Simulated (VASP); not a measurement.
# TlBi (Pm-3m) in VASP: single point with r2SCAN+D3(BJ)

Aim: the single point of TlBi with r2SCAN+D3(BJ).

Program: VASP 6.6.1. These are calculated values, not measurements. Logs are shortened: lines on timing, memory, paths and dates and some standing lists are left out, and cuts for length are marked.

### 1 The cell of the first run

Symmetry: Pm-3m, No. 221, cubic system. Conventional cell: a = 3.992 Å, b = 3.992 Å, c = 3.992 Å, α = 90.00°, β = 90.00°, γ = 90.00°. Tl (site symmetry m-3m) has 8 Bi at 3.46 Å and 6 Tl at 3.99 Å within 4.5 Å. Within 4.5 Å of Bi (site symmetry m-3m) lie 8 Tl at 3.46 Å and 6 Bi at 3.99 Å.

### 2 Single point, r2SCAN+D3(BJ)

Input file POSCAR:

```
TlBi
1.0
    3.9917090000      0.0000000000      0.0000000000
    0.0000000000      3.9917090000      0.0000000000
    0.0000000000      0.0000000000      3.9917090000
Tl Bi
1 1
Direct
    0.0000000000      0.0000000000      0.0000000000
    0.5000000000      0.5000000000      0.5000000000
```

Input file INCAR.step1:

```
SYSTEM = TlBi
PREC = Accurate ; ENCUT = 520
ISMEAR = -1 ; SIGMA = 0.1
LREAL = .False. ; LASPH = .True.
NELM = 80 ; NBANDS = 21
GGA = PE ; ALGO = Normal
EDIFF = 1E-4 ; LWAVE = .True.
LCHARG = .False.
```

Input file INCAR.step2:

```
SYSTEM = TlBi
PREC = Accurate ; ENCUT = 520
EDIFF = 1E-7 ; ISMEAR = -1
SIGMA = 0.1 ; LREAL = .False.
LASPH = .True. ; NELM = 80
ALGO = Normal ; ISIF = 2
LWAVE = .False. ; LCHARG = .False.
METAGGA = R2SCAN ; LMIXTAU = .True.
IVDW = 12 ; VDW_S6 = 1.0
VDW_S8 = 0.78981345 ; VDW_A1 = 0.49484001
VDW_A2 = 5.73083694 ; NBANDS = 21
ISTART = 1
```

Input file KPOINTS:

```
regular mesh
0
Gamma
  5 5 5
  0 0 0
```

Potentials or basis: VASP PAW PBE potentials, release 64 (Tl_d, Bi_d).

The run is started by

```
$ cat potpaw_PBE.64/Tl_d/POTCAR potpaw_PBE.64/Bi_d/POTCAR > POTCAR
$ cp INCAR.step1 INCAR
$ mpirun -np 1 vasp_std > vasp.out
$ cp INCAR.step2 INCAR
$ mpirun -np 1 vasp_std > vasp.out
```

OUTCAR:

```text
SYSTEM = TlBi
   PREC = Accurate
   ENCUT = 520
   EDIFF = 1E-7
   ISMEAR = -1
   LREAL = .False.
   LASPH = .True.
   NELM = 80
   ISIF = 2
   METAGGA = R2SCAN
   IVDW = 12
   ISTART = 1
 IVDW          = 12

 ion  position               nearest neighbor table
   1  0.000  0.000  0.000-   2 3.46   2 3.46   2 3.46   2 3.46   2 3.46   2 3.46   2 3.46   2 3.46

   2  0.500  0.500  0.500-   1 3.46   1 3.46   1 3.46   1 3.46   1 3.46   1 3.46   1 3.46   1 3.46

  LATTYP: Found a simple cubic cell.
 ALAT       =     3.9917090000

  Lattice vectors:

 A1 = (   3.9917090000,   0.0000000000,   0.0000000000)
 A2 = (   0.0000000000,   3.9917090000,   0.0000000000)
 A3 = (   0.0000000000,   0.0000000000,   3.9917090000)

Analysis of symmetry for initial positions (statically):
=====================================================================
 Subroutine PRICEL returns:
 Original cell was already a primitive cell.

 Routine SETGRP: Setting up the symmetry group for a
 simple cubic supercell.

 Subroutine GETGRP returns: Found 48 space group operations
 (whereof 48 operations were pure point group operations)
 out of a pool of 48 trial point group operations.

The static configuration has the point symmetry O_h .

Analysis of symmetry for dynamics (positions and initial velocities):
=====================================================================
 Subroutine PRICEL returns:
 Original cell was already a primitive cell.

 Routine SETGRP: Setting up the symmetry group for a
 simple cubic supercell.

 Subroutine GETGRP returns: Found 48 space group operations
 (whereof 48 operations were pure point group operations)
 out of a pool of 48 trial point group operations.

The dynamic configuration has the point symmetry O_h .

 Subroutine INISYM returns: Found 48 space group operations
 (whereof 48 operations are pure point group operations),
 and found     1 'primitive' translations

----------------------------------------------------------------------------------------

                                     Primitive cell

  volume of cell :      63.6029

  direct lattice vectors                    reciprocal lattice vectors
     3.991709000  0.000000000  0.000000000     0.250519264  0.000000000  0.000000000
     0.000000000  3.991709000  0.000000000     0.000000000  0.250519264  0.000000000
     0.000000000  0.000000000  3.991709000     0.000000000  0.000000000  0.250519264

  length of vectors
     3.991709000  3.991709000  3.991709000     0.250519264  0.250519264  0.250519264

  position of ions in fractional coordinates (direct lattice)
     0.000000000  0.000000000  0.000000000
     0.500000000  0.500000000  0.500000000

  ion indices of the primitive-cell ions
   primitive index   ion index
                 1           1
                 2           2

----------------------------------------------------------------------------------------

 KPOINTS: regular mesh

Automatic generation of k-mesh.
 Grid dimensions read from file:
 generate k-points for:    5    5    5

 Generating k-lattice:

  Cartesian coordinates                     Fractional coordinates (reciprocal lattice)
     0.050103853  0.000000000  0.000000000     0.200000000  0.000000000  0.000000000
     0.000000000  0.050103853  0.000000000     0.000000000  0.200000000  0.000000000
     0.000000000  0.000000000  0.050103853     0.000000000  0.000000000  0.200000000

  Length of vectors
     0.050103853  0.050103853  0.050103853

  Shift w.r.t. Gamma in fractional coordinates (k-lattice)
     0.000000000  0.000000000  0.000000000

 Subroutine IBZKPT returns following result:
 ===========================================

 Found     10 irreducible k-points:

 Following reciprocal coordinates:
            Coordinates               Weight
  0.000000  0.000000  0.000000      1.000000
  0.200000  0.000000  0.000000      6.000000
  0.400000  0.000000  0.000000      6.000000
  0.200000  0.200000  0.000000     12.000000
  0.400000  0.200000  0.000000     24.000000
  0.400000  0.400000  0.000000     12.000000
  0.200000  0.200000  0.200000      8.000000
  0.400000  0.200000  0.200000     24.000000
  0.400000  0.400000  0.200000     24.000000
  0.400000  0.400000  0.400000      8.000000
   k-points           NKPTS =     10   k-points in BZ     NKDIM =     10   number of bands    NBANDS=     21
   number of dos      NEDOS =    301   number of ions     NIONS =      2
   total plane-waves  NPLWV =  27000
   dimension x,y,z NGX =    30 NGY =   30 NGZ =   30
   dimension x,y,z NGXF=    60 NGYF=   60 NGZF=   60
   ions per type =               1   1
   NGX,Y,Z   is equivalent  to a cutoff of  12.49, 12.49, 12.49 a.u.
   NGXF,Y,Z  is equivalent  to a cutoff of  24.99, 24.99, 24.99 a.u.
 SYSTEM =  TlBi
   PREC   = accura    normal or accurate (medium, high low for compatibility)
   ISTART =      1    job   : 0-new  1-cont  2-samecut
   ICHARG =      0    charge: 1-file 2-atom 10-const
   ISPIN  =      1    spin polarized calculation?
   LNONCOLLINEAR =      F non collinear calculations
   LSORBIT =      F    spin-orbit coupling
   LASPH  =      T    aspherical Exc in radial PAW
   ENCUT  =  520.0 eV  38.22 Ry    6.18 a.u.   7.42  7.42  7.42*2*pi/ulx,y,z
   NELM   =     80;   NELMIN=  2; NELMDL=  0     # of ELM steps
   EDIFF  = 0.1E-06   stopping-criterion for ELM
   LREAL  =      F    real-space projection
   EDIFFG = 0.1E-05   stopping-criterion for IOM
   NSW    =      0    number of steps for IOM
   IBRION =     -1    ionic relax: 0-MD 1-quasi-New 2-CG
   NFREE  =      0    steps in history (QN), initial steepest desc. (CG)
   ISIF   =      2    stress and relaxation
   ISYM   =      2    0-nonsym 1-usesym 2-fastsym
   POTIM  = 0.5000    time-step for ionic-motion
   TEBEG  =    0.0;   TEEND  =   0.0 temperature during run
   PSTRESS=    0.0 pullay stress
   NELECT =      28.0000    total number of electrons
   NUPDOWN=      -1.0000    fix difference up-down
   EMIN   =  10.00;   EMAX   =-10.00  energy-range for DOS
   EFERMI =   0.00;   METHOD = LEGACY
   ISMEAR =    -1;   SIGMA  =   0.10  broadening in eV -4-tet -1-fermi 0-gaus
   EFERMI_NEDOS =   21; number of points for ismear=-14 and -15
   IALGO  =     38    algorithm
   IMIX   =      4    mixing-type and parameters
     AMIX     =   0.40;   BMIX     =  1.00
     AMIX_MAG =   1.60;   BMIX_MAG =  1.00
  volume/ion in A,a.u.               =      31.80       214.61
  Fermi-wavevector in a.u.,A,eV,Ry     =   1.245380  2.353427 21.102254  1.550972
  Thomas-Fermi vector in A             =   2.379605
   LORBIT       =      0    0 simple, 1 ext, 2 COOP (PROOUT), +10 PAW based schemes
   METAGGA = R2SCAN    functional components
   LHFCALC =     F    Hartree Fock is set to
   AEXX    =    0.0000 exact exchange contribution
   IVDW    =    12    specifies the selected vdW correction
   LEPSILON=     F    determine dielectric tensor
   LRPA    =     F    only Hartree local field effects (RPA)
 non-spin polarized calculation
  energy-cutoff  :      520.00
  volume of cell :       63.60
 maximum number of plane-waves:      1743
 NGX is ok and might be reduce to    30
   NGX = 15   NGY = 15   NGZ = 15

 number of electron      28.0000023 magnetization

 Free energy of the ion-electron system (eV)
  ---------------------------------------------------
  ext. energy  EPLUGINS =         0.00000000
  ---------------------------------------------------
  free energy    TOTEN  =      -111.36052761 eV

  energy without entropy =     -111.28624067  energy(sigma->0) =     -111.32338414

 E-fermi :   6.3013     XC(G=0): -10.5970

 val. band max:        6.2836209338   @ k =   0.4000   0.4000   0.2000
 cond. band min:       6.3889676854   @ k =   0.2000   0.0000   0.0000
 fundamental gap:      0.1053467516
 Fermi energy:         6.3012695561

 k-point     1 :       0.0000    0.0000    0.0000
  band No.  band energies     occupation
      1     -17.0592      2.00000
      2     -17.0592      2.00000
      3     -17.0288      2.00000
      4     -17.0288      2.00000
      5     -17.0288      2.00000
      6      -6.1097      2.00000
[... 13 lines left out ...]
     20      14.3808      0.00000
     21      18.5332      0.00000

 k-point     2 :       0.2000    0.0000    0.0000
  band No.  band energies     occupation
      1     -17.0586      2.00000
      2     -17.0449      2.00000
      3     -17.0326      2.00000
      4     -17.0326      2.00000
      5     -17.0282      2.00000
      6      -5.8088      2.00000
[... 13 lines left out ...]
     20      13.8621      0.00000
     21      16.6801      0.00000

 k-point     3 :       0.4000    0.0000    0.0000
  band No.  band energies     occupation
      1     -17.0575      2.00000
      2     -17.0387      2.00000
      3     -17.0387      2.00000
      4     -17.0272      2.00000
      5     -17.0218      2.00000
      6      -5.5258      2.00000
[... 13 lines left out ...]
     20      14.7707      0.00000
     21      18.1962      0.00000

 k-point     4 :       0.2000    0.2000    0.0000
  band No.  band energies     occupation
      1     -17.0513      2.00000
      2     -17.0373      2.00000
      3     -17.0369      2.00000
      4     -17.0325      2.00000
      5     -17.0318      2.00000
      6      -5.7150      2.00000
[... 13 lines left out ...]
     20      14.6413      0.00000
     21      16.1984      0.00000

 k-point     5 :       0.4000    0.2000    0.0000
  band No.  band energies     occupation
      1     -17.0482      2.00000
      2     -17.0439      2.00000
      3     -17.0386      2.00000
      4     -17.0315      2.00000
      5     -17.0163      2.00000
      6      -5.6946      2.00000
[... 13 lines left out ...]
     20      16.3774      0.00000
     21      17.3356      0.00000

 k-point     6 :       0.4000    0.4000    0.0000
  band No.  band energies     occupation
      1     -17.0525      2.00000
      2     -17.0391      2.00000
      3     -17.0386      2.00000
      4     -17.0383      2.00000
      5     -17.0014      2.00000
      6      -5.8576      2.00000
[... 13 lines left out ...]
     20      16.1062      0.00000
     21      16.2570      0.00000

 k-point     7 :       0.2000    0.2000    0.2000
  band No.  band energies     occupation
      1     -17.0370      2.00000
      2     -17.0370      2.00000
      3     -17.0366      2.00000
      4     -17.0363      2.00000
      5     -17.0363      2.00000
      6      -5.7011      2.00000
[... 13 lines left out ...]
     20      14.7661      0.00000
     21      18.3054      0.00000

 k-point     8 :       0.4000    0.2000    0.2000
  band No.  band energies     occupation
      1     -17.0441      2.00000
      2     -17.0429      2.00000
      3     -17.0361      2.00000
      4     -17.0359      2.00000
      5     -17.0135      2.00000
      6      -5.7078      2.00000
[... 13 lines left out ...]
     20      16.2056      0.00000
     21      16.8384      0.00000

 k-point     9 :       0.4000    0.4000    0.2000
  band No.  band energies     occupation
      1     -17.0515      2.00000
      2     -17.0429      2.00000
      3     -17.0428      2.00000
      4     -17.0245      2.00000
      5     -17.0012      2.00000
      6      -5.7624      2.00000
[... 13 lines left out ...]
     20      17.9025      0.00000
     21      18.7565      0.00000

 k-point    10 :       0.4000    0.4000    0.4000
  band No.  band energies     occupation
      1     -17.0504      2.00000
      2     -17.0497      2.00000
      3     -17.0497      2.00000
      4     -17.0007      2.00000
      5     -17.0007      2.00000
      6      -5.6172      2.00000
[... 13 lines left out ...]
     20      20.7056      0.00000
     21      20.7056      0.00000

------------------------ aborting loop because EDIFF is reached ----------------------------------------

 Edisp (eV)   -0.37587

 E8    (eV) :    -0.1550

  FORCE on cell =-STRESS in cart. coord.  units (eV):
  Direction    XX          YY          ZZ          XY          YZ          ZX
  --------------------------------------------------------------------------------------
  -------------------------------------------------------------------------------------
  Total      -0.66229    -0.66229    -0.66229    -0.00000     0.00000    -0.00000
  in kB     -16.68321   -16.68321   -16.68321    -0.00000     0.00000    -0.00000
  external pressure =      -16.68 kB  Pullay stress =        0.00 kB

 VOLUME and BASIS-vectors are now :
 -----------------------------------------------------------------------------
  energy-cutoff  :      520.00
  volume of cell :       63.60
      direct lattice vectors                 reciprocal lattice vectors
     3.991709000  0.000000000  0.000000000     0.250519264  0.000000000  0.000000000
     0.000000000  3.991709000  0.000000000     0.000000000  0.250519264  0.000000000
     0.000000000  0.000000000  3.991709000     0.000000000  0.000000000  0.250519264

 POSITION                                       TOTAL-FORCE (eV/Angst)
 -----------------------------------------------------------------------------------
      0.00000      0.00000      0.00000         0.000000      0.000000      0.000000
      1.99585      1.99585      1.99585         0.000000      0.000000      0.000000
 -----------------------------------------------------------------------------------
    total drift:                                0.000000      0.000000      0.000000

  FREE ENERGIE OF THE ION-ELECTRON SYSTEM (eV)
  ---------------------------------------------------
  free  energy   TOTEN  =      -111.7364021740 eV

  energy  without entropy=     -111.6621152389  energy(sigma->0) =     -111.69925871
```

Wall time 26 s (1 thread of Intel Xeon 6975P-C (Granite Rapids), shared host); peak memory 0.18 GiB.

What came out:

```yaml
Free_energy: -111.7364 eV
Pressure: -1.7 GPa
Band_gap_on_the_k_mesh: zero (bands 14 and 15 overlap by 2.97 eV)
Dispersion_energy_per_atom: -0.188 eV
```

Levels at points of the mesh, in eV from the Fermi level:
```csv
k point,band 11,band 12,band 13,band 14,band 15,band 16,band 17,band 18
"(0.00, 0.00, 0.00)",-11.68,-4.64,-0.37,-0.37,-0.37,5.38,5.38,8.08
```

Caveat: the PAW data sets were made with another functional, which shifts forces and pressure a little; spin-orbit coupling is left out, which moves the levels of the heavy elements.
